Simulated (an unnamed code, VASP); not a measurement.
# Cross-check of TePb between VASP and the unnamed code, part 2 of 2

One calculation is typed for both programs; each brings its own data sets. How far apart do they land? The cell is taken from a series of runs on this material, whose earlier steps may have relaxed, scaled, displaced or heated it; both programs get it as it stands.

VASP 6.6.1 and the unnamed code.

So far: The structure; VASP: relaxation of cell and atoms, RPBE; the unnamed code: relaxation of cell and atoms, RPBE; Side by side.

In doubt: the program warns that the response may not be converged on this k-mesh (step 6), which bears on the force constants and all frequencies.

## Step 5: VASP: zone-centre phonons, RPBE

Level of this step: RPBE; plane waves and PAW (Te, Pb_d) (VASP).

Second derivatives magnify differences that forces hide, and they need a tight electronic threshold.

File INCAR:

```
SYSTEM = TePb
PREC = Accurate
ENCUT = 500
EDIFF = 1E-08
NELM = 120
ISMEAR = 0
SIGMA = 0.01
LREAL = .FALSE.
ALGO = Normal
GGA = RP
NBANDS = 16
LORBIT = 11
LWAVE = .FALSE.
LCHARG = .FALSE.
ISIF = 2
IBRION = 8
LEPSILON = .TRUE.
LASPH = .TRUE.
GGA_COMPAT = .FALSE.
EFERMI = MIDGAP
KPAR = 2
```

File POSCAR:

```
TePb
1.0
    0.0000000000      3.3275888524      3.3275888524
    3.3275888524      0.0000000000      3.3275888524
    3.3275888524      3.3275888524      0.0000000000
Te Pb
1 1
Direct
    0.5000000000      0.5000000000      0.5000000000
    0.0000000000      0.0000000000      0.0000000000
```

File KPOINTS:

```
Automatic mesh
0
Gamma
8 8 8
0 0 0
```

The projector-augmented-wave data sets are Te and Pb_d (PBE family, release 64).

Launch:

```
> mpirun -np 2 vasp_std
```

Numbers of over 12 decimals in the logs are rounded to 6 here.

Output:

```text
[banner, memory and clock lines left out]
running    2 mpi-ranks, on    1 nodes
[...]
[... a notice as in an earlier step ...]

 LDA part: xc-table for (Slater+PW92), standard interpolation
 POSCAR, INCAR and KPOINTS ok, starting setup
[...]
entering main loop
       N       E                     dE             d eps       ncg     rms          rms(c)
DAV:   1     0.150932980361E+03    0.15093E+03   -0.88706E+03   928   0.115E+03
DAV:   2     0.259409949829E+01   -0.14834E+03   -0.14417E+03  1016   0.301E+02
DAV:   3    -0.675513708426E+01   -0.93492E+01   -0.93292E+01  1208   0.818E+01
DAV:   4    -0.699050823186E+01   -0.23537E+00   -0.23534E+00  1208   0.160E+01
[...]
DAV:  15    -0.684226447032E+01   -0.25047E-07   -0.11521E-07  1152   0.266E-03    0.610E-04
DAV:  16    -0.684226453279E+01   -0.62465E-07   -0.96805E-09   960   0.511E-04    0.344E-04
DAV:  17    -0.684226452343E+01    0.93573E-08   -0.58761E-10   696   0.178E-04
   1 F= -.68422645E+01 E0= -.68422645E+01  d E =0.000000E+00
[...]
RMM:  12    -0.498225062773E-01   -0.15297E-08    0.26891E-08  3623   0.375E-05    0.406E-06
 first order change of Fermi-energy   0.58371E-03
 force on displaced ion       1 direction 1 :   0.127   0.000   0.000
 Born effective charge ion    1 direction 1 :  -5.606   0.000   0.000
 Linear response progress:
  Degree of freedom:   2/  2
       N       E                     dE             d eps       ncg     rms          rms(c)
RMM:   1    -0.335760916325E+00   -0.33576E+00   -0.25661E-01  2611   0.497E+00
RMM:   2    -0.337481743363E+00   -0.17208E-02   -0.68786E-03  2969   0.722E-01    0.523E-02
RMM:   3    -0.337225647253E+00    0.25610E-03   -0.68171E-04  3298   0.216E-01    0.320E-02
RMM:   4    -0.336772980016E+00    0.45267E-03   -0.76293E-05  3258   0.785E-02    0.331E-03
[...]
RMM:   9    -0.336774547868E+00   -0.46671E-06   -0.15041E-08  3354   0.617E-04    0.200E-05
RMM:  10    -0.336774857118E+00   -0.30925E-06   -0.46712E-09  3341   0.280E-04    0.103E-05
RMM:  11    -0.336774852192E+00    0.49258E-08   -0.25804E-08  3458   0.136E-04    0.254E-06
 first order change of Fermi-energy  -0.53937E-04
 force on displaced ion       2 direction 1 :   0.127   0.000   0.000
 Born effective charge ion    2 direction 1 :   5.591   0.000   0.000
 Born effective charges drift removed
 Linear response finished
```

Hardware: 2 MPI ranks of Intel Xeon Platinum 8259CL at 2.50GHz (Skylake/Cascade Lake), shared host.

From OUTCAR (step 5):

```text
  Total       -0.0184629     -0.0184629     -0.0184629      0.0000000     -0.0000000      0.0000000
  in kB       -0.4014127     -0.4014127     -0.4014127      0.0000000     -0.0000000      0.0000000
  external PRESSURE =      -0.4014127 kB  Pullay stress =       0.0000000 kB

 POSITION                                       TOTAL-FORCE (eV/Angst)
 -----------------------------------------------------------------------------------
      3.32759      3.32759      3.32759        -0.000000      0.000000     -0.000000
      0.00000      0.00000      0.00000         0.000000     -0.000000      0.000000
 -----------------------------------------------------------------------------------
    total drift:                               -0.000000      0.000000      0.000000

 MACROSCOPIC STATIC DIELECTRIC TENSOR (including local field effects in DFT)
 ------------------------------------------------------
          24.069640    -0.000000     0.000000
          -0.000000    24.069640     0.000000
          -0.000000    -0.000000    24.069640
 ------------------------------------------------------

 MACROSCOPIC STATIC DIELECTRIC TENSOR IONIC CONTRIBUTION
 ------------------------------------------------------
           0.000000     0.000000     0.000000
           0.000000     0.000000     0.000000
           0.000000     0.000000     0.000000
 ------------------------------------------------------

[... 1 part as in an earlier step ...]

[... 1 further part left out ...]
```

With imaginary modes the cell is no minimum, so the ionic parts of its dielectric, piezoelectric and elastic tensors have no meaning.

## Step 6: unnamed code: zone-centre phonons, RPBE

The same cell, functional and mesh now go to the unnamed code, which takes its cutoff from its data sets.

The cell is taken from a series of runs on this material, whose earlier steps may have relaxed, scaled, displaced or heated it; both programs get it as it stands.

File input.yaml:

```yaml
crystal:
  lattice:
    - [0.0, 3.3275888524, 3.3275888524]
    - [3.3275888524, 0.0, 3.3275888524]
    - [3.3275888524, 3.3275888524, 0.0]
  atoms:
    - { symbol: Te, position: [0.5, 0.5, 0.5] }
    - { symbol: Pb, position: [0.0, 0.0, 0.0] }
kpoints:
  mp_grid: { grid: [8, 8, 8] }
hamiltonian:
  xc: rpbe
scf:
  occupations: { method: fixed }
output:
  eigenvalues: true
phonons:
  method: dfpt
  dielectric: true
  rigid_motions: translations
  qmesh: [2, 2, 2]
  temperatures: { t_max: 1000, t_step: 50 }
  qpath:
    path:
      - [[0.0, 0.0, 0.0], [0.5, 0.0, 0.5], [0.625, 0.25, 0.625]]
      - [[0.375, 0.375, 0.75], [0.0, 0.0, 0.0], [0.5, 0.5, 0.5], [0.5, 0.25, 0.75], [0.5, 0.0, 0.5]]
    npoints: 10
```

Launch:

```
> dft run input.yaml --threads 2 --pin off --max-ram 5120MiB --backend cpu --events-out ev --progress --plain --runs-dir out
```

Output:

```text
[...]
Crystal: 2 atoms, lattice volume = 73.692 Å³
Basis set: ecut = 420 eV, 1459 PW (Γ), exchange–correlation on 64×64×64 points (8 copies of the dense FFT grid, shifted against one another)
Bands: 19, of which v1, the nominal top of the filled ones, is band 15 counted from 1 (14 counted from 0)
Symmetry: 48 space group operations
k-points: 59 of 512 (irreducible under 8 space group operations, time reversal used)
[...]
largest difference from the sums on the solved wave vectors: F 1.34e-1 eV, S 1.97e-4 and C_V 6.36e-5 eV/K
  zero-point energy: 0.021423 eV/cell   skipped modes (ω ≤ 0): 11, of them read as no rigid motion or as one in doubt: 8 (1.050e-2 modes/cell left out, lowest -21.77 cm⁻¹)   left out of the sums: 1.87e-3 of the cell's modes: C_V's classical limit lies that fraction below 3 k_B per atom; for a crystal, a wire or a layer, F and S can be off by more, and a phonons.interpolated_qmesh denser along its periods is the remedy for the sampling
[key lines of the parts left out:]
SCF converged after 8 iterations
Free energy (F): -18911.351004 eV
Fermi energy:    7.475031 eV
```

It took 2.2 min on 2 threads of Arm Neoverse V1, shared host.

## Step 7: Comparison

What differs besides the data sets and the points named for the pairs above, as far as they apply: fixed occupations in the unnamed code, narrow Gaussian smearing in VASP; VASP's run holds the zone centre alone; VASP's response is taken on the typed mesh, the unnamed code refines its own for the field response alone; the data sets hold 30 valence electrons in the unnamed code (on its default PAW (the set named soft_2) files) and 20 in VASP. Total energies have different zeros and are not compared.

Both answers:

```
                                                   quantity  unnamed  VASP  difference
                                                      ε∞ xx   23.92  24.07     -0.64 %
                                                      ε∞ yy   23.92  24.07     -0.64 %
                                                      ε∞ zz   23.92  24.07     -0.64 %
              Born charge of Te1 (mean of the diagonal) (e)   -5.65  -5.60       -0.05
              Born charge of Pb2 (mean of the diagonal) (e)    5.65   5.60       +0.05
optical mode 1 to 3 (imaginary, printed as negative) (cm⁻¹)   -21.8  -20.9        -0.8
```

Modes are paired by rising frequency, not by their patterns, so a pair may set unlike modes beside each other; they are those without the splitting of longitudinal modes.

## Step 8: Results

```yaml
difference_in_volume_relaxation_of_cell_and_atoms_rpbe: 0.13 %
r_m_s_difference_of_the_optical_zone_centre_modes_each_program_s_sorted_by_frequency_zone_centre_phonons_rpbe: 0.84 cm⁻¹
difference_in_eps_infinity_xx_zone_centre_phonons_rpbe: -0.6 %
```

**Reading.** The difference in volume is 0.13 % (relaxation of cell and atoms, RPBE), within the 1.2 % picked in this series as the mark of a large difference, as far as the stopping tolerances let one tell. The data sets hold unlike numbers of valence electrons (30 in the unnamed code and 20 in VASP), so part of the differences may come from the potentials. Among the rows given in per cent, the largest difference of the zone-centre phonons, RPBE pair is in ε∞ xx, -0.6 %. How closely two codes agree says nothing of how well the functional describes the real material.

[Lines on the potential files, build, host, timing and source positions are cut from VASP's logs without a mark.]

[Logs are printed without paths, hosts, clocks, repeated set-up lines and the standing remarks that a program may print on its own settings, such as how far it seeks lower states.]

[Hosts, paths, dates, database ids (printed as entryN), source tags and the programs' standing remarks are cut or masked in the printed files.]

[VASP runs that did not converge can be left out without a line of their own.]
